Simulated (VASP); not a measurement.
# Hg (P6_3/mmc) in VASP: notebook

Hg is run at these levels: PBEsol; tasks: single point, relaxation of cell and atoms.

Everything below comes from runs of VASP 6.6.1. Logs are shortened: lines on timing, memory, paths and dates and some standing lists are left out, and cuts for length are marked.

**1. The cell of the first run**

The structure is hexagonal, space group P6_3/mmc (No. 194). Conventional cell: a = 3.255 Å, b = 3.255 Å, c = 5.139 Å, α = 90.00°, β = 90.00°, γ = 120.00°. Hg (site symmetry -6m2) has 12 Hg at 3.18 to 3.26 Å within 4.2 Å.

**2. Single point, PBEsol**

INCAR

```
SYSTEM = Hg
PREC     = Accurate       ! precision mode
ENCUT    = 520            ! plane-wave cutoff, eV
EDIFF    = 1E-7           ! SCF threshold, eV
ISMEAR   = 0              ! smearing method
SIGMA    = 0.1            ! smearing width, eV
LREAL    = .False.        ! projectors in reciprocal space
LASPH    = .True.         ! aspherical terms in the spheres
NELM     = 80             ! most SCF steps
ALGO     = Normal         ! electronic algorithm
ISIF     = 2              ! what is computed and relaxed
LWAVE    = .False.        ! write WAVECAR
LCHARG   = .True.         ! write CHGCAR
GGA      = PS             ! functional
LELF     = .True.         ! ELF
LVHAR    = .True.       
NBANDS   = 19             ! bands
```

KPOINTS

```
Automatic mesh
0
Gamma
  12 12 8
  0 0 0
```

POSCAR

```
Hg
1.0
    3.2551692732      0.0000000000      0.0000000000
   -1.6275846366      2.8190592843      0.0000000000
    0.0000000000      0.0000000000      5.1393261604
Hg
2
Direct
    0.6666666667      0.3333333333      0.7500000000
    0.3333333333      0.6666666667      0.2500000000
```

Potentials or basis: VASP PAW PBE potentials, release 64 (Hg).

Command:

```console
cat potpaw_PBE.64/Hg/POTCAR > POTCAR
mpirun -np 1 vasp_std > vasp.out
```

OUTCAR:

```text
SYSTEM = Hg
   PREC = Accurate
   ENCUT = 520
   EDIFF = 1E-7
   ISMEAR = 0
   LREAL = .False.
   LASPH = .True.
   NELM = 80
   ISIF = 2
   GGA = PS

 ion  position               nearest neighbor table
   1  0.667  0.333  0.750-   2 3.18   2 3.18   2 3.18   2 3.18   2 3.18   2 3.18
   2  0.333  0.667  0.250-   1 3.18   1 3.18   1 3.18   1 3.18   1 3.18   1 3.18

  LATTYP: Found a hexagonal cell.
 ALAT       =     3.2551692732
 C/A-ratio  =     1.5788199412

  Lattice vectors:

 A1 = (   3.2551692732,   0.0000000000,   0.0000000000)
 A2 = (  -1.6275846366,   2.8190592843,   0.0000000000)
 A3 = (   0.0000000000,   0.0000000000,   5.1393261604)

Analysis of symmetry for initial positions (statically):
=====================================================================
 Subroutine PRICEL returns:
 Original cell was already a primitive cell.

 Routine SETGRP: Setting up the symmetry group for a
 hexagonal supercell.

 Subroutine GETGRP returns: Found 24 space group operations
 (whereof 12 operations were pure point group operations)
 out of a pool of 24 trial point group operations.

The static configuration has the point symmetry D_3d.
 The point group associated with its full space group is D_6h.

Analysis of symmetry for dynamics (positions and initial velocities):
=====================================================================
 Subroutine PRICEL returns:
 Original cell was already a primitive cell.

 Routine SETGRP: Setting up the symmetry group for a
 hexagonal supercell.

 Subroutine GETGRP returns: Found 24 space group operations
 (whereof 12 operations were pure point group operations)
 out of a pool of 24 trial point group operations.

The dynamic configuration has the point symmetry D_3d.
 The point group associated with its full space group is D_6h.

 Subroutine INISYM returns: Found 24 space group operations
 (whereof 12 operations are pure point group operations),
 and found     1 'primitive' translations

----------------------------------------------------------------------------------------

                                     Primitive cell

  volume of cell :      47.1611

  direct lattice vectors                    reciprocal lattice vectors
     3.255169273  0.000000000  0.000000000     0.307203686  0.177364131  0.000000000
    -1.627584637  2.819059284  0.000000000     0.000000000  0.354728262  0.000000000
     0.000000000  0.000000000  5.139326160     0.000000000  0.000000000  0.194578038
[... 76 lines left out ...]
   ISTART =      0    job   : 0-new  1-cont  2-samecut
   ICHARG =      2    charge: 1-file 2-atom 10-const
   ISPIN  =      1    spin polarized calculation?
   LNONCOLLINEAR =      F non collinear calculations
   LSORBIT =      F    spin-orbit coupling
   LASPH  =      T    aspherical Exc in radial PAW
   ENCUT  =  520.0 eV  38.22 Ry    6.18 a.u.   6.05  6.05  9.56*2*pi/ulx,y,z
   NELM   =     80;   NELMIN=  2; NELMDL= -5     # of ELM steps
   EDIFF  = 0.1E-06   stopping-criterion for ELM
   LREAL  =      F    real-space projection
   EDIFFG = 0.1E-05   stopping-criterion for IOM
   NSW    =      0    number of steps for IOM
   IBRION =     -1    ionic relax: 0-MD 1-quasi-New 2-CG
   NFREE  =      0    steps in history (QN), initial steepest desc. (CG)
   ISIF   =      2    stress and relaxation
   ISYM   =      2    0-nonsym 1-usesym 2-fastsym
   POTIM  = 0.5000    time-step for ionic-motion
   TEBEG  =    0.0;   TEEND  =   0.0 temperature during run
   PSTRESS=    0.0 pullay stress
   NELECT =      24.0000    total number of electrons
   NUPDOWN=      -1.0000    fix difference up-down
   EMIN   =  10.00;   EMAX   =-10.00  energy-range for DOS
   EFERMI =   0.00;   METHOD = LEGACY
   ISMEAR =     0;   SIGMA  =   0.10  broadening in eV -4-tet -1-fermi 0-gaus
   EFERMI_NEDOS =   21; number of points for ismear=-14 and -15
   IALGO  =     38    algorithm
   IMIX   =      4    mixing-type and parameters
     AMIX     =   0.40;   BMIX     =  1.00
     AMIX_MAG =   1.60;   BMIX_MAG =  1.00
  volume/ion in A,a.u.               =      23.58       159.13
  Fermi-wavevector in a.u.,A,eV,Ry     =   1.307025  2.469919 23.243031  1.708315
  Thomas-Fermi vector in A             =   2.437788
   LORBIT       =      0    0 simple, 1 ext, 2 COOP (PROOUT), +10 PAW based schemes
   GGA     = PS    functional components
   LHFCALC =     F    Hartree Fock is set to
   AEXX    =    0.0000 exact exchange contribution
   IVDW    =     0    specifies the selected vdW correction
   LEPSILON=     F    determine dielectric tensor
   LRPA    =     F    only Hartree local field effects (RPA)
 non-spin polarized calculation
 Gauss-broadening in eV      SIGMA  =   0.10
  energy-cutoff  :      520.00
  volume of cell :       47.16
 maximum number of plane-waves:      1296
   NGX = 13   NGY = 13   NGZ = 19

 number of electron      23.9999995 magnetization

 Free energy of the ion-electron system (eV)
  ---------------------------------------------------
  ext. energy  EPLUGINS =         0.00000000
  ---------------------------------------------------
  free energy    TOTEN  =        -1.09216477 eV

  energy without entropy =       -1.09037974  energy(sigma->0) =       -1.09127226

 E-fermi :   2.2876     XC(G=0): -11.0557

 val. band max:        2.2218214215   @ k =   0.3333   0.0833   0.1250
 cond. band min:       2.3852844368   @ k =   0.3333   0.0000   0.0000
 fundamental gap:      0.1634630153
 Fermi energy:         2.2875548851

 k-point     1 :       0.0000    0.0000    0.0000
  band No.  band energies     occupation
      1      -6.5502      2.00000
      2      -5.3920      2.00000
      3      -4.3401      2.00000
      4      -4.3401      2.00000
      5      -4.3271      2.00000
      6      -4.1862      2.00000
[... 505 lines left out ...]
      6      -4.1332      2.00000
[... 11 lines left out ...]
     18      14.7564      0.00000
     19      15.5317      0.00000

 [... further k-points ...]
[... 5 lines left out ...]
  --------------------------------------------------------------------------------------
  -------------------------------------------------------------------------------------
  Total        0.1223358      0.1223358      0.1334711      0.0000000      0.0000000      0.0000000
  in kB        4.1560446      4.1560446      4.5343385      0.0000000      0.0000000      0.0000000
  external PRESSURE =       4.2821425 kB  Pullay stress =       0.0000000 kB

 VOLUME and BASIS-vectors are now :
 -----------------------------------------------------------------------------
  energy-cutoff  :      520.00
  volume of cell :       47.16
      direct lattice vectors                 reciprocal lattice vectors
     3.255169273  0.000000000  0.000000000     0.307203686  0.177364131  0.000000000
    -1.627584637  2.819059284  0.000000000     0.000000000  0.354728262  0.000000000
     0.000000000  0.000000000  5.139326160     0.000000000  0.000000000  0.194578038

 POSITION                                       TOTAL-FORCE (eV/Angst)
 -----------------------------------------------------------------------------------
      1.62758      0.93969      3.85449         0.000000     -0.000000      0.000000
     -0.00000      1.87937      1.28483        -0.000000      0.000000     -0.000000
 -----------------------------------------------------------------------------------
    total drift:                               -0.000000      0.000000     -0.000000

  FREE ENERGIE OF THE ION-ELECTRON SYSTEM (eV)
  ---------------------------------------------------
  free  energy   TOTEN  =        -1.0921647750 eV

  energy  without entropy=       -1.0903797449  energy(sigma->0) =       -1.09127226
```

OSZICAR:

```text
N       E                     dE             d eps       ncg     rms          rms(c)
DAV:   1     0.183744490061E+03    0.18374E+03   -0.12461E+04  3610   0.123E+03
DAV:   2     0.308985276525E+01   -0.18065E+03   -0.17240E+03  3751   0.321E+02
DAV:   3    -0.118674065744E+01   -0.42766E+01   -0.42615E+01  4120   0.543E+01
DAV:   4    -0.119346961236E+01   -0.67290E-02   -0.67282E-02  3935   0.211E+00
DAV:   5    -0.119347878610E+01   -0.91737E-05   -0.91734E-05  4003   0.757E-02    0.517E+00
DAV:   6    -0.110113814834E+01    0.92341E-01   -0.20406E-01  3942   0.479E+00    0.391E+00
DAV:   7    -0.109287992909E+01    0.82582E-02   -0.32613E-02  3951   0.159E+00    0.158E+00
DAV:   8    -0.109213784783E+01    0.74208E-03   -0.42864E-03  3797   0.758E-01    0.100E-01
DAV:   9    -0.109214682354E+01   -0.89757E-05   -0.19827E-05  4199   0.483E-02    0.265E-02
DAV:  10    -0.109216477170E+01   -0.17948E-04   -0.12305E-05  3830   0.318E-02    0.544E-03
DAV:  11    -0.109216477499E+01   -0.32833E-08   -0.69707E-07  4082   0.858E-03
   1 F= -.10921648E+01 E0= -.10912723E+01  d E =-.178503E-02
```

Wall time 40 s (1 thread of Intel Xeon Platinum 8259CL at 2.50GHz (Skylake/Cascade Lake), shared host); peak memory 0.21 GiB.

What came out:

```
Free energy            : -1.0922 eV
Pressure               : 0.4 GPa
Band gap on the k mesh : zero (bands 12 and 13 overlap by 1.26 eV)
```

Levels at points of the mesh, in eV from the Fermi level:
| k point | band 10 | band 11 | band 12 | band 13 | band 14 | band 15 |
| --- | --- | --- | --- | --- | --- | --- |
| (0.00, 0.00, 0.00) | -5.59 | -5.59 | -1.23 | -0.97 | 12.34 | 12.34 |
| (0.50, 0.00, 0.00) | -5.45 | -2.33 | -2.17 | 3.13 | 3.42 | 4.32 |
| (0.00, 0.00, 0.50) | -5.82 | -5.82 | -5.82 | 7.45 | 7.45 | 13.27 |
| (0.50, 0.00, 0.50) | -5.51 | -1.19 | -1.19 | -0.10 | -0.10 | 9.22 |

Caveat: the PAW data sets were made with another functional, which shifts forces and pressure a little; spin-orbit coupling is left out, which moves the levels of the heavy elements.

**3. Relaxation of cell and atoms, PBEsol**

This run uses another cell than the first one, of 28.48 Å³/atom.

INCAR

```
PREC = Accurate
ENCUT = 600
EDIFF = 1E-6
ISMEAR = 0
SIGMA = 0.1
LREAL = F
LASPH = T
NELM = 80
ALGO = Fast
ISIF = 3
LWAVE = F
LCHARG = F
GGA = PS
IBRION = 2
NSW = 100
EDIFFG = -0.005
```

KPOINTS

```
regular mesh
0
Gamma
  12 12 8
```

POSCAR

```
Hg
1.0
    3.4618096384      0.0000000000      0.0000000000
   -1.7309048192      2.9980150899      0.0000000000
    0.0000000000      0.0000000000      5.4875482800
Hg
2
Direct
    0.6666666700      0.3333333300      0.7500000000
    0.3333333300      0.6666666700      0.2500000000
```

Potentials or basis: VASP PAW PBE potentials, release 64 (Hg).

Command:

```console
cat potpaw_PBE.64/Hg/POTCAR > POTCAR
mpirun -np 1 vasp_std > vasp.out
```

OUTCAR:

```text
PREC = Accurate
   ENCUT = 600
   EDIFF = 1E-6
   ISMEAR = 0
   LREAL = F
   LASPH = T
   NELM = 80
   ISIF = 3
   GGA = PS
   IBRION = 2
   NSW = 100
   EDIFFG = -0.005

 ion  position               nearest neighbor table
   1  0.667  0.333  0.750-   2 3.39   2 3.39   2 3.39   2 3.39   2 3.39   2 3.39
   2  0.333  0.667  0.250-   1 3.39   1 3.39   1 3.39   1 3.39   1 3.39   1 3.39

  LATTYP: Found a hexagonal cell.
 ALAT       =     3.4618096384
 C/A-ratio  =     1.5851675433

  Lattice vectors:

 A1 = (   3.4618096384,   0.0000000000,   0.0000000000)
 A2 = (  -1.7309048192,   2.9980150899,   0.0000000000)
 A3 = (   0.0000000000,   0.0000000000,   5.4875482800)

Analysis of symmetry for initial positions (statically):
=====================================================================
 Subroutine PRICEL returns:
 Original cell was already a primitive cell.

 Routine SETGRP: Setting up the symmetry group for a
 hexagonal supercell.

 Subroutine GETGRP returns: Found 24 space group operations
 (whereof 12 operations were pure point group operations)
 out of a pool of 24 trial point group operations.

The static configuration has the point symmetry D_3d.
 The point group associated with its full space group is D_6h.

[... 169 lines left out ...]
  Direction    XX          YY          ZZ          XY          YZ          ZX
  --------------------------------------------------------------------------------------
  -------------------------------------------------------------------------------------
  Total       -0.8191110     -0.8191110     -0.8774841      0.0000000     -0.0000000      0.0000000
  in kB      -23.0429460    -23.0429460    -24.6850762      0.0000000     -0.0000000      0.0000000
  external PRESSURE =     -23.5903227 kB  Pullay stress =       0.0000000 kB
[... 167 lines left out ...]
--------------------------------------- Ionic step        6  -------------------------------------------

 number of electron      23.9999999 magnetization

 Free energy of the ion-electron system (eV)
  ---------------------------------------------------
  ext. energy  EPLUGINS =         0.00000000
  ---------------------------------------------------
  free energy    TOTEN  =        -1.09315479 eV

  energy without entropy =       -1.09125423  energy(sigma->0) =       -1.09220451

 E-fermi :   2.1509     XC(G=0): -10.9777

 val. band max:        2.0782246122   @ k =   0.5000   0.0000   0.5000
 cond. band min:       2.2363190968   @ k =   0.3333   0.0000   0.0000
 fundamental gap:      0.1580944846
 Fermi energy:         2.1508653209

 k-point     1 :       0.0000    0.0000    0.0000
  band No.  band energies     occupation
      1      -6.5464      2.00000
      2      -5.4255      2.00000
      3      -4.4079      2.00000
      4      -4.4079      2.00000
      5      -4.3952      2.00000
      6      -4.2587      2.00000
[... 433 lines left out ...]
      3      -4.7357      2.00000
      4      -4.4359      2.00000
      5      -4.3635      2.00000
      6      -4.2043      2.00000
[... 8 lines left out ...]
     15       9.0663      0.00000
     16      10.0736      0.00000

 [... further k-points ...]
[... 5 lines left out ...]
  --------------------------------------------------------------------------------------
  -------------------------------------------------------------------------------------
  Total        0.0028322      0.0028322     -0.0051871      0.0000000     -0.0000000     -0.0000000
  in kB        0.0948597      0.0948597     -0.1737306      0.0000000     -0.0000000     -0.0000000
  external PRESSURE =       0.0053296 kB  Pullay stress =       0.0000000 kB
[... 17 lines left out ...]
  FREE ENERGIE OF THE ION-ELECTRON SYSTEM (eV)
  ---------------------------------------------------
  free  energy   TOTEN  =        -1.0931547906 eV

  energy  without entropy=       -1.0912542349  energy(sigma->0) =       -1.09220451

 reached required accuracy - stopping structural energy minimisation
```

It took 5.5 min on 1 thread of Intel Xeon Platinum 8259CL at 2.50GHz (Skylake/Cascade Lake), shared host; peak memory 0.27 GiB.

What came out:

```
Free energy                           : -1.0932 eV
Relaxed volume                        : 23.92 Å³/atom
Relaxed cell                          : a = 3.271 Å, b = 3.271 Å, c = 5.163 Å, α = 90.00°, β = 90.00°, γ = 120.00°
Space group after relaxing (to 0.1 Å) : P6_3/mmc (No. 194)
Energy gained by relaxing             : 43.3 meV/atom
Ionic steps                           : 6
Pressure after relaxing               : 0.0 GPa
Band gap on the k mesh                : zero (bands 12 and 13 overlap by 1.25 eV)
```

Step by step:
| step | energy change (eV) | largest force (eV/Å) | pressure (GPa) | volume (Å³) |
| --- | --- | --- | --- | --- |
| 1 | 0.0000 | 0.0000 | -2.36 | 56.95 |
| 2 | -0.0452 | 0.0000 | -1.82 | 53.57 |
| 3 | -0.0812 | 0.0000 | -0.93 | 49.62 |
| 4 | 0.0093 | 0.0000 | 6.62 | 42.33 |
| 5 | -0.0857 | 0.0000 | -0.39 | 48.54 |
| 6 | -0.0865 | 0.0000 | 0.00 | 47.84 |

Final structure:
```xyz
2
Lattice="3.2708 0.0000 0.0000 -1.6354 2.8326 0.0000 0.0000 0.0000 5.1632" Properties=species:S:1:pos:R:3 pbc="T T T"
Hg    1.6354    0.9442    3.8724
Hg    0.0000    1.8884    1.2908
```

Caveat: the volume moved by over 15 % at a fixed basis, so the end points are rough; the PAW data sets were made with another functional, which shifts forces and pressure a little; spin-orbit coupling is left out, which moves the levels of the heavy elements.

The gap in the log of VASP goes by the Fermi energy; the results here count the filled bands.